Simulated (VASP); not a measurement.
# Si30P (a cell with a defect) in VASP: notebook, part 2 of 2

VASP 6.6.1.

## (3) Single point, PBE

INCAR reads:

```
SYSTEM = Si30P
ALGO = Normal
EDIFF = 1E-6
ENCUT = 400
GGA = PE
GGA_COMPAT = .FALSE.
ISIF = 2
ISMEAR = -1
LASPH = .TRUE.
LCHARG = .TRUE.
LELF = .TRUE.
LREAL = Auto
LVHAR = .TRUE.
LWAVE = .FALSE.
NBANDS = 84
NELECT = 126.0
NELM = 120
PREC = Accurate
SIGMA = 0.01
```

KPOINTS reads:

```
k-points
0
G
  1 1 1
  0 0 0
```

POSCAR reads:

```
Si30P
1.0
   -5.4700139511      5.4700139511      5.4700139511
    5.4700139511     -5.4700139511      5.4700139511
    5.4700139511      5.4700139511     -5.4700139511
Si P
30 1
Direct
    0.0053351416      0.0173755836      0.2521356952
   -0.0065960760      0.2431429430     -0.0060235893
    0.0067380834      0.5028048716      0.7512139246
    0.0004172014      0.7465613291      0.4994687227
    0.2496740191     -0.0004739797     -0.0004887762
    0.2524739759      0.2647040591      0.7460971514
    0.2476240844      0.7411730948      0.2594061411
    0.4879602315     -0.0182848163      0.7397567569
    0.5096145040      0.2545247608      0.4992805201
    0.5021371527      0.4976393095      0.2570140904
    0.4989376059      0.7487607318      0.0048276798
    0.7522436482     -0.0017366973      0.4993091729
    0.7550653828      0.2509212392      0.2474781773
    0.7495563457      0.4993192801     -0.0007968021
    0.7442259661      0.7399305635      0.7414845481
    0.0051890839      0.0036674355      0.4992341470
    0.0184779600      0.2839965648      0.2616331596
   -0.0006749981      0.4972307940     -0.0028085630
   -0.0020503801      0.7488432166      0.7497220840
    0.2514259583      0.0010102407      0.2538117363
    0.2491321349      0.2522827448     -0.0018443403
    0.2562129541      0.5223614653      0.7371350218
    0.2345849086      0.7057832944      0.5000549834
    0.5015851033     -0.0003434814      0.0017242357
    0.4970449794      0.2467387446      0.7448678296
    0.4995264946      0.7473746564      0.2555841821
    0.7433331210     -0.0087597951      0.7431033474
    0.7575758382      0.2506502389      0.4992729850
    0.7478118118      0.4984909055      0.2490750010
    0.7501892430      0.7531550718      0.0002489848
    0.4977278458      0.4943656071      0.4991920430
```

Potentials or basis: VASP PAW PBE potentials, release 64 (Si, P).

On the command line:

```
> cat potpaw_PBE.64/Si/POTCAR potpaw_PBE.64/P/POTCAR > POTCAR
> mpirun -np 1 vasp_gam > vasp.out
```

OUTCAR:

```text
SYSTEM = Si30P
   EDIFF = 1E-6
   ENCUT = 400
   GGA = PE
   ISIF = 2
   ISMEAR = -1
   LASPH = .TRUE.
   LREAL = Auto
   NELECT = 126.0
   NELM = 120
   PREC = Accurate

 ion  position               nearest neighbor table
   1  0.005  0.017  0.252-  20 2.38  16 2.39  30 2.44  17 2.46
   2  0.993  0.243  0.994-  17 2.35  27 2.38  18 2.38  21 2.38
   3  0.007  0.503  0.751-  22 2.36  19 2.36  18 2.37  28 2.38
   4  0.000  0.747  0.499-  19 2.37  29 2.37  23 2.37  16 2.42
   5  0.250  1.000  1.000-  19 2.38  24 2.38  20 2.40  21 2.40
   6  0.252  0.265  0.746-  25 2.38  16 2.39  21 2.44  22 2.46
[... 8 lines left out ...]
  15  0.744  0.740  0.741-  31 2.32  19 2.35  27 2.38  30 2.39
  16  0.005  0.004  0.499-  12 2.38   1 2.39   6 2.39   4 2.42
  17  0.018  0.284  0.262-   2 2.35  13 2.36   1 2.46
  18  0.999  0.497  0.997-   3 2.37   2 2.38  14 2.38   7 2.39
  19  0.998  0.749  0.750-  15 2.35   3 2.36   4 2.37   5 2.38
  20  0.251  0.001  0.254-   1 2.38   9 2.39   5 2.40   7 2.47
  21  0.249  0.252  0.998-   2 2.38  10 2.39   5 2.40   6 2.44
  22  0.256  0.522  0.737-  11 2.35   3 2.36   6 2.46
  23  0.235  0.706  0.500-   4 2.37   8 2.45   7 2.45
  24  0.502  1.000  0.002-  13 2.37  11 2.38   5 2.38   8 2.39
  25  0.497  0.247  0.745-   6 2.38   9 2.39  14 2.40   8 2.47
  26  0.500  0.747  0.256-  12 2.36  11 2.38  10 2.38   7 2.38
  27  0.743  0.991  0.743-  12 2.36   2 2.38  15 2.38   8 2.38
  28  0.758  0.251  0.499-   9 2.36  12 2.37  13 2.38   3 2.38
  29  0.748  0.498  0.249-  10 2.35  13 2.36   4 2.37  14 2.38
  30  0.750  0.753  0.000-  11 2.38  15 2.39  14 2.40   1 2.44
  31  0.498  0.494  0.499-   9 2.31  10 2.32  15 2.32

  LATTYP: Found a body centered cubic cell.
 ALAT       =    10.9400279022

  Lattice vectors:

 A1 = (  -5.4700139511,   5.4700139511,   5.4700139511)
 A2 = (   5.4700139511,  -5.4700139511,   5.4700139511)
 A3 = (   5.4700139511,   5.4700139511,  -5.4700139511)

Analysis of symmetry for initial positions (statically):
=====================================================================
[... 182 lines left out ...]
   LORBIT       =      0    0 simple, 1 ext, 2 COOP (PROOUT), +10 PAW based schemes
   GGA     = PE    functional components
   LHFCALC =     F    Hartree Fock is set to
   AEXX    =    0.0000 exact exchange contribution
   IVDW    =     0    specifies the selected vdW correction
   LEPSILON=     F    determine dielectric tensor
   LRPA    =     F    only Hartree local field effects (RPA)
 non-spin polarized calculation
  energy-cutoff  :      400.00
  volume of cell :      654.67
 maximum number of plane-waves:      5997
 NGX is ok and might be reduce to    64
   NGX = 31   NGY = 31   NGZ = 31

 number of electron     125.9999996 magnetization

 Free energy of the ion-electron system (eV)
  ---------------------------------------------------
  ext. energy  EPLUGINS =         0.00000000
  ---------------------------------------------------
  free energy    TOTEN  =      -155.79587441 eV

  energy without entropy =     -155.79364985  energy(sigma->0) =     -155.79476213

 E-fermi :   5.9808     XC(G=0):  -9.2417

 val. band max:        5.9344680809   @ k =   0.0000   0.0000   0.0000
 cond. band min:       6.0280500174   @ k =   0.0000   0.0000   0.0000
 fundamental gap:      0.0935819365
 Fermi energy:         5.9808418354

 k-point     1 :       0.0000    0.0000    0.0000
  band No.  band energies     occupation
      1      -6.6192      2.00000
      2      -5.6545      2.00000
      3      -4.5376      2.00000
      4      -4.5323      2.00000
      5      -4.4903      2.00000
      6      -4.4299      2.00000
[... 67 lines left out ...]
     74       7.7493      0.00000
     75       7.7844      0.00000
 [bands above 75 left out]

------------------------ aborting loop because EDIFF is reached ----------------------------------------

  FORCE on cell =-STRESS in cart. coord.  units (eV):
  Direction    XX          YY          ZZ          XY          YZ          ZX
  --------------------------------------------------------------------------------------
  -------------------------------------------------------------------------------------
  Total        3.4909713      3.3553290      0.1703926     -0.8245798      8.4778168     -8.3691352
  in kB        8.5434163      8.2114603      0.4170000     -2.0179852     20.7476694    -20.4816940
  external PRESSURE =       5.7239589 kB  Pullay stress =       0.0000000 kB

 VOLUME and BASIS-vectors are now :
 -----------------------------------------------------------------------------
  energy-cutoff  :      400.00
  volume of cell :      654.67
      direct lattice vectors                 reciprocal lattice vectors
    -5.470013951  5.470013951  5.470013951     0.000000000  0.091407445  0.091407445
     5.470013951 -5.470013951  5.470013951     0.091407445  0.000000000  0.091407445
     5.470013951  5.470013951 -5.470013951     0.091407445  0.091407445  0.000000000

 POSITION                                       TOTAL-FORCE (eV/Angst)
 -----------------------------------------------------------------------------------
      1.44505      1.31332     -1.25496        -0.126316      0.267424      0.097213
      1.33313      9.54100      1.32686        -0.400128      0.307893      0.348322
      6.82264      1.39566     -1.32194        -0.165507     -0.145375      0.093782
      6.81352     -1.34932      1.35388        -0.301421      0.298436     -0.049926
      9.56904      1.36564      1.36580        -0.289272     -0.032139      0.043346
      4.14806      4.01426     -1.25219        -0.259576      0.113630      0.086198
[... 23 lines left out ...]
      0.01759     -0.01486      8.22195         0.104266     -0.121133     -0.173339
      2.71220      2.74898      2.69618        -0.023327      0.021275     -0.278867
 -----------------------------------------------------------------------------------
    total drift:                                0.001953     -0.003736     -0.005482

  FREE ENERGIE OF THE ION-ELECTRON SYSTEM (eV)
  ---------------------------------------------------
  free  energy   TOTEN  =      -155.7958744054 eV

  energy  without entropy=     -155.7936498451  energy(sigma->0) =     -155.79476213
```

stdout:

```text
POSCAR found type information on POSCAR SiP
 POSCAR found :  2 types and      31 ions
 scaLAPACK will be used
 LDA part: xc-table for (Slater+PW92), standard interpolation
 POSCAR, INCAR and KPOINTS ok, starting setup
 FFT: planning ... GRIDC
 FFT: planning ... GRID_SOFT
 FFT: planning ... GRID
 WAVECAR not read
 entering main loop
 the old and the new charge density differ
 old charge density:   125.00000 new  126.00000
    0.185E+01
```

Wall time 1.7 min (1 thread of Intel Xeon 8481C, shared host); peak memory 0.53 GiB.

Results:

```yaml
Free_energy: -155.7959 eV
Largest_force: 0.613 eV/Å
```

Forces in eV/Å, atoms in the order of the input:
```
Si  -0.126  0.267  0.097
Si  -0.400  0.308  0.348
Si  -0.166 -0.145  0.094
Si  -0.301  0.298 -0.050
Si  -0.289 -0.032  0.043
Si  -0.260  0.114  0.086
Si  -0.094  0.064 -0.004
Si  -0.072  0.093 -0.001
Si  -0.187  0.187 -0.202
Si  -0.112 -0.137 -0.035
Si  -0.309  0.390  0.343
Si   0.126 -0.119  0.043
Si   0.164  0.158  0.089
Si   0.039  0.285  0.042
Si   0.137  0.104 -0.046
Si   0.120 -0.118  0.028
Si   0.508 -0.184 -0.067
Si   0.260  0.029 -0.391
Si   0.159  0.010  0.256
Si   0.189 -0.154  0.183
Si   0.126 -0.096 -0.169
Si   0.190 -0.529 -0.054
Si  -0.010  0.031 -0.239
Si  -0.026 -0.260 -0.393
Si   0.143 -0.188  0.192
Si   0.162  0.003  0.013
Si   0.007 -0.178  0.021
Si  -0.050  0.059 -0.034
Si  -0.008 -0.162  0.259
Si   0.104 -0.121 -0.173
P   -0.023  0.021 -0.279
```

Levels at points of the mesh, in eV from the Fermi level:
```csv
k point,band 60,band 61,band 62,band 63,band 64,band 65,band 66,band 67
"(0.00, 0.00, 0.00)",-1.08,-1.08,-0.44,-0.05,0.05,0.07,0.09,0.16
```

Caveat: the k points lie up to 0.81 Å⁻¹ apart, too coarse for converged energies, forces and pressures; the cell carries a net charge on a neutralising background, which shifts energy and pressure; the cell is charged against a uniform background, so pressure and absolute levels hang on convention.
